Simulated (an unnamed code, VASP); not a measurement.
# In32O49 (start site: O_i (4-fold void)) in two plane-wave programs, part 2 of 2

Aim: how closely do two programs agree when they are given the same cell, functional and k mesh? Of the first pair: The structure shown is the start of the unnamed-code relaxation below; VASP solves that cell, so the two are compared at the walk's first step.

VASP 6.6.1 and the unnamed code.

So far: Set-up; the unnamed code: relaxation, r2SCAN.

**3. VASP: single point, r2SCAN, start cell, pair 1**

Level of this step: r2SCAN; plane waves and PAW (In_d, O) (VASP).

The same cell, functional and mesh now go to VASP, with its own data sets.

Lines of VASP's logs that name or quote its potential files are left out.

Contents of INCAR:

```
SYSTEM = In32O49
PREC = Accurate
ENCUT = 580
EDIFF = 1E-06
NELM = 120
ISMEAR = 0
SIGMA = 0.01
LREAL = Auto
ALGO = Normal
METAGGA = R2SCAN
LASPH = .TRUE.
NBANDS = 416
LORBIT = 11
LWAVE = .FALSE.
LCHARG = .FALSE.
ISIF = 2
ISYM = 0
GGA_COMPAT = .FALSE.
EFERMI = MIDGAP
LMIXTAU = .TRUE.
NCORE = 2
```

Contents of POSCAR:

```
In32O49
1.0
    5.5086954831      3.1804468533      9.7089934868
   -5.5086954831      3.1804468533      9.7089934868
    0.0000000000     -6.3608936068      9.7089935195
In O
32 49
Direct
    0.3198706202      0.3253129250      0.3171500894
    0.4337604614      0.4267195930      0.4280274518
    0.1821277687      0.1809991894      0.1761508776
    0.0667108374      0.0755541289      0.0709806188
    0.3192907227      0.3260053795      0.8225699534
    0.4334997463      0.4276927453      0.9245595530
    0.1776833482      0.1838563160      0.6767886642
    0.0679779154      0.0690712777      0.5760839438
    0.3200778161      0.8185865844      0.3207416655
    0.4339807994      0.9273941689      0.4260952787
    0.1804528901      0.6822146972      0.1771926215
    0.0736442632      0.5733476882      0.0725163074
    0.3214121861      0.8185010175      0.8266389420
    0.4328005141      0.9252659278      0.9302842506
    0.1833772074      0.6761561254      0.6751938248
    0.0709512457      0.5766987514      0.5681004303
    0.8240922192      0.3175416196      0.3193371680
    0.9288041910      0.4311448072      0.4306079745
    0.6745213576      0.1822781381      0.1809085847
    0.5759764683      0.0706241560      0.0718499552
    0.8202712206      0.3196436204      0.8193637390
    0.9284290592      0.4250990042      0.9336614377
    0.6765722192      0.1744486205      0.6813406763
    0.5732864809      0.0660119350      0.5728428835
    0.8268522275      0.8195721010      0.3204760527
    0.9335189312      0.9283146138      0.4272201058
    0.6807898758      0.6731111068      0.1795373717
    0.5729444505      0.5665151606      0.0714955732
    0.8259293976      0.8216329176      0.8209906821
    0.9285182696      0.9238863199      0.9292364742
    0.6798392093      0.6823412536      0.6779081421
    0.5665316763      0.5755067594      0.5721423395
    0.0234530475      0.3795342660      0.2260840728
    0.3801822707      0.2246590616      0.0201092362
    0.2212385090      0.0251997185      0.3775195489
    0.4777426441      0.1253405181      0.2767266762
    0.2730082641      0.4732711037      0.1301716265
    0.1223497062      0.2711793161      0.4821090133
    0.0205057385      0.3730719687      0.7264919469
    0.3781687280      0.2218723775      0.5225286024
    0.2285356565      0.0182662735      0.8785255291
    0.4734475313      0.1280065815      0.7765449551
    0.2764086511      0.4797711356      0.6223114027
    0.1280503085      0.2762781426      0.9745478440
    0.0251341328      0.8696369764      0.2276408078
    0.3721210800      0.7320932378      0.0214815655
    0.2294395368      0.5249759311      0.3695588146
    0.4716222065      0.6248888016      0.2756691267
    0.2711349994      0.9747231741      0.1240451038
    0.1255194875      0.7690006912      0.4762099596
    0.0287268423      0.8739588966      0.7243141141
    0.3783542516      0.7238738045      0.5261390866
    0.2278203959      0.5262077374      0.8759733692
    0.4776641063      0.6297325956      0.7703531389
    0.2759208107      0.9782901851      0.6258368181
    0.1262489194      0.7742446221      0.9714659971
    0.5283417748      0.3720880841      0.2240721822
    0.8797795461      0.2244635986      0.0239992436
    0.7259040371      0.0204253967      0.3803671699
    0.9792131103      0.1271012057      0.2736733221
    0.7777962583      0.4769279302      0.1243736566
    0.6233660920      0.2774827507      0.4781012001
    0.5220564962      0.3756545027      0.7228322632
    0.8721685197      0.2313104416      0.5244678494
    0.7268298602      0.0262262396      0.8698041887
    0.9788475451      0.1265490265      0.7747354935
    0.7737819720      0.4735542674      0.6299593839
    0.6202050214      0.2774707015      0.9765483141
    0.5196698736      0.8724519444      0.2295671875
    0.8796893498      0.7266340570      0.0225923012
    0.7248097885      0.5246959860      0.3712726316
    0.9714686121      0.6265381279      0.2740045056
    0.7699849378      0.9806043129      0.1220899329
    0.6264816154      0.7767841693      0.4715317429
    0.5216652316      0.8787020302      0.7287481819
    0.8769455940      0.7282944293      0.5177995081
    0.7313744167      0.5189215767      0.8751547034
    0.9759079625      0.6277803512      0.7684881643
    0.7733298830      0.9721497312      0.6295205350
    0.6248464190      0.7736615064      0.9722901392
    0.2274250777      0.3124869587      0.1773319296
```

Contents of KPOINTS:

```
Points of the shifted mesh
1
Reciprocal
 0.2500000000  0.2500000000  0.2500000000 1
```

PAW data sets: In_d and O (PBE family, release 64).

Started as:

```
$ mpirun -np 8 vasp_std
```

Numbers of over 12 decimals in the logs are rounded to 6 here.

What it wrote:

```text
[banner, memory and clock lines left out]
running    8 mpi-ranks, on    1 nodes
[...]
|                                                                             |
|               ----> ADVICE to this user running VASP <----                  |
|                                                                             |
|     You enforced a specific xc type in the INCAR file but a different       |
|     [... a line on the potential file left out ...]
|     I HOPE YOU KNOW WHAT YOU ARE DOING!                                     |
|                                                                             |

 LDA part: xc-table for (None), standard interpolation
 POSCAR, INCAR and KPOINTS ok, starting setup
[...]
entering main loop
       N       E                     dE             d eps       ncg     rms          rms(c)
DAV:   1     0.138763354307E+05    0.13876E+05   -0.30949E+05   832   0.271E+03
DAV:   2     0.293127440249E+04   -0.10945E+05   -0.10566E+05   832   0.837E+02
DAV:   3    -0.711822447337E+03   -0.36431E+04   -0.34415E+04   832   0.383E+02
DAV:   4    -0.137693431730E+04   -0.66511E+03   -0.64720E+03  1128   0.159E+02
[...]
DAV:  38    -0.115438570931E+04   -0.13986E-04   -0.33066E-05  1064   0.570E-02    0.117E-01
DAV:  39    -0.115438571251E+04   -0.31999E-05   -0.57297E-06   864   0.109E-02    0.126E-01
DAV:  40    -0.115438571239E+04    0.12170E-06   -0.15956E-06   472   0.587E-03
   1 F= -.11543857E+04 E0= -.11543857E+04  d E =-.279511-155
```

OUTCAR, selected parts (step 3):

```text
  FREE ENERGIE OF THE ION-ELECTRON SYSTEM (eV)
  ---------------------------------------------------
  free  energy   TOTEN  =     -1154.3857123892 eV

  energy  without entropy=    -1154.3857123892  energy(sigma->0) =    -1154.38571239
```

The run ends at a pressure of 3.16 GPa, with forces up to 6.4 eV/Å.

**4. Side by side**

Known differences besides the potentials themselves: VASP keeps PBE cores, the unnamed code makes them for the functional; fixed occupations in the unnamed code, narrow Gaussian smearing in VASP; the cutoff is 500 eV in the unnamed code and 580 eV in VASP (PREC = Accurate, projectors in real space). Total energies have different zeros and are not compared.

Forces on 7 of the 81 atoms, those with the largest forces and the largest differences (eV/Å; atoms numbered as in POSCAR):

```
atom         unnamed x, y, z            VASP x, y, z
 In1   0.454, -1.418, -0.025   0.474, -1.448, -0.020
 In3   2.275, -2.241, -5.090   2.325, -2.300, -5.228
 In4     1.663, 0.246, 0.208     1.687, 0.238, 0.196
 O33   -1.266, -0.856, 0.520   -1.321, -0.878, 0.498
 O34     1.880, 1.548, 0.411     1.904, 1.573, 0.415
 O37    -2.265, 4.214, 4.212    -2.264, 4.241, 4.195
 O81  -0.717, -1.819, -0.916  -0.732, -1.763, -0.768
```

The forces differ by 19 meV/Å r.m.s., which is 2.4 % of the r.m.s. force of 0.798 eV/Å (both taken over all components). VASP's last cycles still show a density residual of 1e-02, so its state may not be settled.

**5. The unnamed code: relaxation, r2SCAN**

This run makes the geometry at which the two programs are then compared.

The structure compared here is the end of the unnamed-code relaxation.

This is the run of step 2 again, met here at its other cell.

**6. VASP: single point, r2SCAN, relaxed atoms in a fixed cell, pair 2**

The same cell, functional and mesh now go to VASP, with its own data sets.

INCAR is that of step 3.

Contents of POSCAR:

```
In32O49
1.0
    5.5086954800      3.1804468500      9.7089934900
   -5.5086954800      3.1804468500      9.7089934900
    0.0000000000     -6.3608936100      9.7089935200
In O
32 49
Direct
    0.3208317359      0.3226922178      0.3192234960
    0.4283852101      0.4272228868      0.4284202315
    0.1900455818      0.1642676085      0.1744791793
    0.0736632799      0.0690146157      0.0695188400
    0.3254116076      0.3212014379      0.8195124051
    0.4329112241      0.4274305061      0.9269359790
    0.1818840034      0.1781107877      0.6789407238
    0.0752241565      0.0730586762      0.5677282380
    0.3268547008      0.8149527760      0.3237404201
    0.4314551922      0.9267280175      0.4281357788
    0.1828612675      0.6795975384      0.1788025376
    0.0780358717      0.5842955281      0.0624140744
    0.3251393381      0.8213892933      0.8195452584
    0.4328484998      0.9271920376      0.9272449473
    0.1808570494      0.6789092074      0.6779527528
    0.0727347129      0.5704292134      0.5737813057
    0.8167211367      0.3190113427      0.3236010458
    0.9288789812      0.4295301140      0.4355987674
    0.6785769520      0.1781756933      0.1796315010
    0.5743818033      0.0696853416      0.0715674229
    0.8239867909      0.3213157894      0.8239385628
    0.9331527651      0.4258647611      0.9314484911
    0.6814704944      0.1779849157      0.6780116503
    0.5737754510      0.0704689019      0.5712606681
    0.8243708857      0.8208429685      0.3204990666
    0.9318879662      0.9277517516      0.4280220325
    0.6846801264      0.6754994853      0.1771979968
    0.5734107729      0.5704481104      0.0704979965
    0.8242751087      0.8218168165      0.8209546328
    0.9286374215      0.9336081975      0.9255855103
    0.6811457947      0.6781261919      0.6785861733
    0.5744320218      0.5705942237      0.5709209927
    0.9930775444      0.4131429079      0.1661946492
    0.3797559817      0.2240936721      0.0203091858
    0.2318102805      0.0155182443      0.3764471044
    0.4764290634      0.1251886922      0.2728716824
    0.2802147294      0.4840262052      0.1186799302
    0.1271915942      0.2731098918      0.4835234211
    0.0258125132      0.3740680549      0.7291295326
    0.3782167357      0.2255044780      0.5223436492
    0.2304196464      0.0215078213      0.8738897084
    0.4800784699      0.1235336618      0.7727978351
    0.2755893536      0.4762662962      0.6248080273
    0.1336663446      0.2646166584      0.9722923643
    0.0252503118      0.8743178897      0.2271397217
    0.3784768811      0.7271194810      0.0219918066
    0.2267412921      0.5230444109      0.3761166100
    0.4807109574      0.6212921906      0.2744248312
    0.2769957530      0.9676279153      0.1270267394
    0.1272911245      0.7713064812      0.4771199099
    0.0263670207      0.8764495691      0.7243847191
    0.3789364610      0.7234874269      0.5238511268
    0.2321058745      0.5245642595      0.8725893636
    0.4796269177      0.6250803533      0.7722878012
    0.2763893135      0.9756732405      0.6239219611
    0.1253481349      0.7810103705      0.9754379823
    0.5232302855      0.3745031845      0.2265796076
    0.8763069679      0.2254974358      0.0256258405
    0.7296339311      0.0231952673      0.3745470374
    0.9806896030      0.1249440739      0.2725522086
    0.7687762898      0.4753804010      0.1251698321
    0.6238531823      0.2725761471      0.4787127854
    0.5269399293      0.3742900421      0.7254731773
    0.8772488204      0.2279993065      0.5199996631
    0.7285208293      0.0250198382      0.8735223673
    0.9779694971      0.1272308181      0.7716959866
    0.7737656656      0.4760106210      0.6284817473
    0.6276106513      0.2722983021      0.9767827277
    0.5280073069      0.8721206740      0.2259772615
    0.8759566853      0.7330150877      0.0206036194
    0.7323244722      0.5205722070      0.3751561611
    0.9798869829      0.6236641813      0.2717538501
    0.7752448900      0.9772690275      0.1251107831
    0.6285294880      0.7724251835      0.4755702702
    0.5266781256      0.8742847315      0.7257449403
    0.8778230987      0.7254682230      0.5227561539
    0.7300494809      0.5230382310      0.8741736249
    0.9795010724      0.6233807609      0.7759207723
    0.7768030898      0.9761617669      0.6238862775
    0.6284839524      0.7728524043      0.9760182487
    0.0859178138      0.3361202054      0.2585844395
```

KPOINTS is that of step 3.

Started as:

```
$ mpirun -np 8 vasp_std
```

What it wrote:

```text
[banner, memory and clock lines left out]
running    8 mpi-ranks, on    1 nodes
[...]
[... a notice as in an earlier step ...]

 LDA part: xc-table for (None), standard interpolation
 POSCAR, INCAR and KPOINTS ok, starting setup
[...]
entering main loop
       N       E                     dE             d eps       ncg     rms          rms(c)
DAV:   1     0.138846331477E+05    0.13885E+05   -0.30980E+05   832   0.271E+03
DAV:   2     0.294656239153E+04   -0.10938E+05   -0.10564E+05   832   0.839E+02
DAV:   3    -0.707077651609E+03   -0.36536E+04   -0.34416E+04   832   0.383E+02
DAV:   4    -0.138170364498E+04   -0.67463E+03   -0.65756E+03  1136   0.160E+02
[...]
DAV:  24    -0.115949988404E+04    0.13641E-05   -0.73376E-07   496   0.345E-03    0.327E-03
DAV:  25    -0.115949988551E+04   -0.14629E-05   -0.63613E-07   480   0.233E-03    0.101E-03
DAV:  26    -0.115949988526E+04    0.25038E-06   -0.29340E-07   464   0.217E-03
   1 F= -.11594999E+04 E0= -.11594999E+04  d E =0.000000E+00
```

OUTCAR, selected parts (step 6):

```text
  FREE ENERGIE OF THE ION-ELECTRON SYSTEM (eV)
  ---------------------------------------------------
  free  energy   TOTEN  =     -1159.4998852559 eV

  energy  without entropy=    -1159.4998852559  energy(sigma->0) =    -1159.49988526
```

The run ends at a pressure of 1.85 GPa, with forces up to 0.28 eV/Å.

**7. Comparison**

The two programs side by side:

```
              quantity  unnamed  VASP  difference
gap on the k mesh (eV)   1.854  1.869      -0.016
```

Forces on 8 of the 81 atoms, those with the largest forces and the largest differences (eV/Å; atoms numbered as in POSCAR):

```
atom        unnamed x, y, z           VASP x, y, z
 In2    0.000, 0.003, 0.003    0.001, 0.007, 0.028
 In7   0.001, -0.003, 0.005   0.004, -0.013, 0.025
In17   0.000, 0.015, -0.004   0.002, 0.010, -0.025
In19    0.000, 0.003, 0.004   -0.001, 0.002, 0.026
In22   0.000, -0.010, 0.013  -0.006, -0.016, 0.035
In28    0.002, 0.001, 0.005  -0.009, 0.004, -0.020
 O33   0.011, -0.006, 0.006  -0.154, 0.095, -0.197
 O81  0.000, -0.002, -0.002   0.172, -0.096, 0.202
```

The forces differ by 27 meV/Å r.m.s., where the r.m.s. force is 0.004 eV/Å in the unnamed code and 0.026 eV/Å in VASP: the atoms lie near their places of rest in the unnamed code, so a percentage would say little (all taken over all components). A gap on the mesh is an upper bound, since the band edges may lie between its points.

**8. Results**

```
r.m.s. force difference (single point, r2SCAN, start cell, pair 1)                    : 2.4 % of the r.m.s. force
r.m.s. force difference (single point, r2SCAN, relaxed atoms in a fixed cell, pair 2) : 27 meV/Å
```

The r.m.s. force difference is 27 meV/Å (single point, r2SCAN, relaxed atoms in a fixed cell, pair 2), beyond the 12 meV/Å picked in this series as the mark of a large difference. What causes the difference of the single point, r2SCAN, relaxed atoms in a fixed cell, pair 2 pair stays open here. How closely two codes agree says nothing of how well the functional describes the real material.

[Lines on the potential files, build, host, timing and source positions are cut from VASP's logs without a mark.]

[Logs are printed without paths, hosts, clocks, repeated set-up lines and the standing remarks that a program may print on its own settings, such as how far it seeks lower states.]

[Hosts, paths, dates, database ids (printed as entryN), source tags and the programs' standing remarks are cut or masked in the printed files.]

[VASP runs that did not converge can be left out without a line of their own.]
